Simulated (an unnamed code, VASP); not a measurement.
# BP in two plane-wave programs, part 2 of 3

Wanted: the spread between two codes on one cell, functional and k mesh. The cell is taken from a series of runs on this material, whose earlier steps may have relaxed, scaled, displaced or heated it; both programs get it as it stands.

VASP 6.6.1 and the unnamed code.

So far: Starting point; VASP: zone-centre phonons, LDA.

### 2. VASP: zone-centre phonons, LDA (continued)

Level of this step: LDA; plane waves and PAW (B, P) (VASP).

OUTCAR, selected parts (step 2):

```text
ion  position               nearest neighbor table
   1  0.667  0.333  0.500-   4 1.94   4 1.94   4 1.94   3 1.96
   2  0.333  0.667  0.000-   3 1.94   3 1.94   3 1.94   4 1.96
   3  0.667  0.333  0.875-   2 1.94   2 1.94   2 1.94   1 1.96
   4  0.333  0.667  0.375-   1 1.94   1 1.94   1 1.94   2 1.96

  LATTYP: Found a hexagonal cell.
 ALAT       =     3.1582631242
 C/A-ratio  =     1.6595281632

 Subroutine GETGRP returns: Found 12 space group operations
 (whereof  6 operations were pure point group operations)

The static configuration has the point symmetry C_3v.
 The point group associated with its full space group is C_6v.

 Found     76 irreducible k-points:

   k-points           NKPTS =     76   k-points in BZ     NKDIM =     76   number of bands    NBANDS=     14

   dimension x,y,z NGX =    24 NGY =   24 NGZ =   40
   dimension x,y,z NGXF=    48 NGYF=   48 NGZF=   80

   ENCUT  =  500.0 eV  36.75 Ry    6.06 a.u.   5.76  5.76  9.56*2*pi/ulx,y,z

   NELECT =      16.0000    total number of electrons

 k-points in reciprocal lattice and weights: Automatic mesh
   0.00000000  0.00000000  0.00000000       0.001
   0.08333333  0.00000000  0.00000000       0.007
   0.16666667  0.00000000  0.00000000       0.007
   0.25000000 -0.00000000  0.00000000       0.007
   0.33333333  0.00000000  0.00000000       0.007
   0.41666667 -0.00000000  0.00000000       0.007
   0.50000000 -0.00000000  0.00000000       0.003
   0.08333333  0.08333333  0.00000000       0.007
   0.16666667  0.08333333  0.00000000       0.014
[...]
0.33333333  0.25000000  0.50000000       0.014
   0.33333333  0.33333333  0.50000000       0.002

 average (electrostatic) potential at core
       1 -29.5553       2 -29.5553       3 -81.9154       4 -81.9154

[...]
3.158263124  0.000000000  0.000000000     0.316629730  0.182806260  0.000000000
    -1.579131562  2.735136097  0.000000000     0.000000000  0.365612520  0.000000000
     0.000000000  0.000000000  5.241226601     0.000000000  0.000000000  0.190795033

 POSITION                                       TOTAL-FORCE (eV/Angst)
 -----------------------------------------------------------------------------------
      1.57913      0.91171      2.62310        -0.000000      0.000000     -0.002586
     -0.00000      1.82342      0.00248         0.000000      0.000000     -0.002586
      1.57913      0.91171      4.58359        -0.000000     -0.000000      0.002586
     -0.00000      1.82342      1.96298         0.000000      0.000000      0.002586
 -----------------------------------------------------------------------------------
    total drift:                                0.000000      0.000000      0.000030

 MACROSCOPIC STATIC DIELECTRIC TENSOR (including local field effects in DFT)
 ------------------------------------------------------
           9.009697    -0.000000    -0.000000
           0.000000     9.009697     0.000000
           0.000000     0.000000     9.469273
 ------------------------------------------------------

 PIEZOELECTRIC TENSOR (including local field effects)  for field in x, y, z        (C/m^2)
          XX          YY          ZZ          XY          YZ          ZX
  --------------------------------------------------------------------------------
  x     0.00000     0.00000     0.00000     0.00000     0.00000    -0.09039
  y    -0.00000     0.00000     0.00000     0.00000    -0.09039     0.00000
  z    -0.03973    -0.03973    -0.01612     0.00000     0.00000     0.00000

 BORN EFFECTIVE CHARGES (including local field effects) (in |e|, cummulative output)
 ---------------------------------------------------------------------------------
 ion    1
    1    -0.64467     0.00000    -0.00000
    2     0.00000    -0.64467     0.00000
    3     0.00000    -0.00000    -0.64867
 ion    2
    1    -0.64467     0.00000     0.00000
    2     0.00000    -0.64467     0.00000
    3     0.00000    -0.00000    -0.64867
 ion    3
    1     0.64467    -0.00000    -0.00000
    2     0.00000     0.64467     0.00000
    3     0.00000     0.00000     0.64867
 ion    4
    1     0.64467     0.00000    -0.00000
    2     0.00000     0.64467     0.00000
    3     0.00000     0.00000     0.64867

 Eigenvectors and eigenvalues of the dynamical matrix
 ----------------------------------------------------

   1 f  =   24.465141 THz   153.719013 2PiTHz  816.069257 cm-1   101.179647 meV
             X         Y         Z           dx          dy          dz
      1.579132  0.911712  2.623098    -0.000009   -0.608795    0.000000
     -0.000000  1.823424  0.002485    -0.000009   -0.608795    0.000000
      1.579132  0.911712  4.583589     0.000005    0.359678   -0.000000
     -0.000000  1.823424  1.962975     0.000005    0.359678   -0.000000

   2 f  =   24.465141 THz   153.719013 2PiTHz  816.069257 cm-1   101.179647 meV
             X         Y         Z           dx          dy          dz
      1.579132  0.911712  2.623098     0.608795   -0.000009   -0.000000
     -0.000000  1.823424  0.002485     0.608795   -0.000009    0.000000
      1.579132  0.911712  4.583589    -0.359678    0.000005   -0.000000
     -0.000000  1.823424  1.962975    -0.359678    0.000005   -0.000000

   3 f  =   24.133649 THz   151.636190 2PiTHz  805.011886 cm-1    99.808708 meV
             X         Y         Z           dx          dy          dz
      1.579132  0.911712  2.623098     0.000000   -0.000000   -0.608830
     -0.000000  1.823424  0.002485     0.000000   -0.000000   -0.608830
      1.579132  0.911712  4.583589    -0.000000    0.000000    0.359620
     -0.000000  1.823424  1.962975    -0.000000    0.000000    0.359620

   4 f  =   23.302311 THz   146.412739 2PiTHz  777.281435 cm-1    96.370572 meV
             X         Y         Z           dx          dy          dz
      1.579132  0.911712  2.623098    -0.000005    0.617543   -0.000000
     -0.000000  1.823424  0.002485     0.000005   -0.617543    0.000000
      1.579132  0.911712  4.583589    -0.000003    0.344443   -0.000000
     -0.000000  1.823424  1.962975     0.000003   -0.344443   -0.000000

   5 f  =   23.302311 THz   146.412739 2PiTHz  777.281435 cm-1    96.370572 meV
             X         Y         Z           dx          dy          dz
      1.579132  0.911712  2.623098    -0.617543   -0.000005    0.000000
     -0.000000  1.823424  0.002485     0.617543    0.000005   -0.000000
      1.579132  0.911712  4.583589    -0.344443   -0.000003    0.000000
     -0.000000  1.823424  1.962975     0.344443    0.000003   -0.000000

   6 f  =   23.208882 THz   145.825709 2PiTHz  774.164984 cm-1    95.984182 meV
             X         Y         Z           dx          dy          dz
      1.579132  0.911712  2.623098     0.000000    0.000000    0.706880
     -0.000000  1.823424  0.002485    -0.000000   -0.000000   -0.706880
      1.579132  0.911712  4.583589     0.000000    0.000000    0.017911
     -0.000000  1.823424  1.962975    -0.000000   -0.000000   -0.017911

   7 f  =   15.570402 THz    97.831723 2PiTHz  519.372717 cm-1    64.393981 meV
             X         Y         Z           dx          dy          dz
      1.579132  0.911712  2.623098    -0.000000   -0.000000   -0.017911
     -0.000000  1.823424  0.002485     0.000000    0.000000    0.017911
      1.579132  0.911712  4.583589     0.000000    0.000000    0.706880
     -0.000000  1.823424  1.962975    -0.000000   -0.000000   -0.706880

   8 f  =    6.415678 THz    40.310894 2PiTHz  214.003982 cm-1    26.533100 meV
             X         Y         Z           dx          dy          dz
      1.579132  0.911712  2.623098     0.000052   -0.344443   -0.000000
     -0.000000  1.823424  0.002485    -0.000052    0.344443   -0.000000
      1.579132  0.911712  4.583589    -0.000093    0.617543   -0.000000
     -0.000000  1.823424  1.962975     0.000093   -0.617543    0.000000

   9 f  =    6.415678 THz    40.310894 2PiTHz  214.003982 cm-1    26.533100 meV
             X         Y         Z           dx          dy          dz
      1.579132  0.911712  2.623098     0.344443    0.000052   -0.000000
     -0.000000  1.823424  0.002485    -0.344443   -0.000052   -0.000000
      1.579132  0.911712  4.583589    -0.617543   -0.000093    0.000000
     -0.000000  1.823424  1.962975     0.617543    0.000093   -0.000000

  10 f/i=    0.000212 THz     0.001330 2PiTHz    0.007059 cm-1     0.000875 meV
             X         Y         Z           dx          dy          dz
      1.579132  0.911712  2.623098    -0.053789    0.355633    0.000000
     -0.000000  1.823424  0.002485    -0.053789    0.355633    0.000000
      1.579132  0.911712  4.583589    -0.091043    0.601949    0.000000
     -0.000000  1.823424  1.962975    -0.091043    0.601949    0.000000

  11 f/i=    0.000212 THz     0.001330 2PiTHz    0.007059 cm-1     0.000875 meV
             X         Y         Z           dx          dy          dz
      1.579132  0.911712  2.623098    -0.355633   -0.053789    0.000000
     -0.000000  1.823424  0.002485    -0.355633   -0.053789    0.000000
      1.579132  0.911712  4.583589    -0.601949   -0.091043    0.000000
     -0.000000  1.823424  1.962975    -0.601949   -0.091043    0.000000

  12 f/i=    0.002094 THz     0.013156 2PiTHz    0.069844 cm-1     0.008660 meV
             X         Y         Z           dx          dy          dz
      1.579132  0.911712  2.623098     0.000000    0.000000    0.359620
     -0.000000  1.823424  0.002485     0.000000    0.000000    0.359620
      1.579132  0.911712  4.583589     0.000000    0.000000    0.608830
     -0.000000  1.823424  1.962975     0.000000    0.000000    0.608830

 MACROSCOPIC STATIC DIELECTRIC TENSOR IONIC CONTRIBUTION
 ------------------------------------------------------
           0.169265     0.000000     0.000000
           0.000000     0.169265    -0.000000
           0.000000    -0.000000     0.176132
 ------------------------------------------------------

 ELASTIC MODULI CONTR FROM IONIC RELAXATION (kBar)
 Direction    XX          YY          ZZ          XY          YZ          ZX
 --------------------------------------------------------------------------------
 XX        -263.5905     97.5074    135.0406      0.0000     -0.0000      0.0000
 YY          97.5074   -263.5905    135.0406      0.0000      0.0000     -0.0000
 ZZ         135.0406    135.0406   -219.6007     -0.0000     -0.0000      0.0000
 XY           0.0000      0.0000     -0.0000   -180.5489     -0.0000      0.0000
 YZ           0.0000     -0.0000     -0.0000     -0.0000   -126.3047     -0.0000
 ZX           0.0000     -0.0000      0.0000      0.0000     -0.0000   -133.8988
 --------------------------------------------------------------------------------

 PIEZOELECTRIC TENSOR IONIC CONTR  for field in x, y, z        (C/m^2)
          XX          YY          ZZ          XY          YZ          ZX
  --------------------------------------------------------------------------------
  x    -0.00000     0.00000    -0.00000    -0.00000     0.00000     0.14166
  y    -0.00000     0.00000     0.00000     0.00000     0.13758     0.00000
  z     0.11380     0.11380    -0.18506    -0.00000    -0.00000     0.00000
```

[end of part 2 of 3]

[Lines on the potential files, build, host, timing and source positions are cut from VASP's logs without a mark.]

[Logs are printed without paths, hosts, clocks, repeated set-up lines and the standing remarks that a program may print on its own settings, such as how far it seeks lower states.]

[Hosts, paths, dates, database ids (printed as entryN), source tags and the programs' standing remarks are cut or masked in the printed files.]

[VASP runs that did not converge can be left out without a line of their own.]
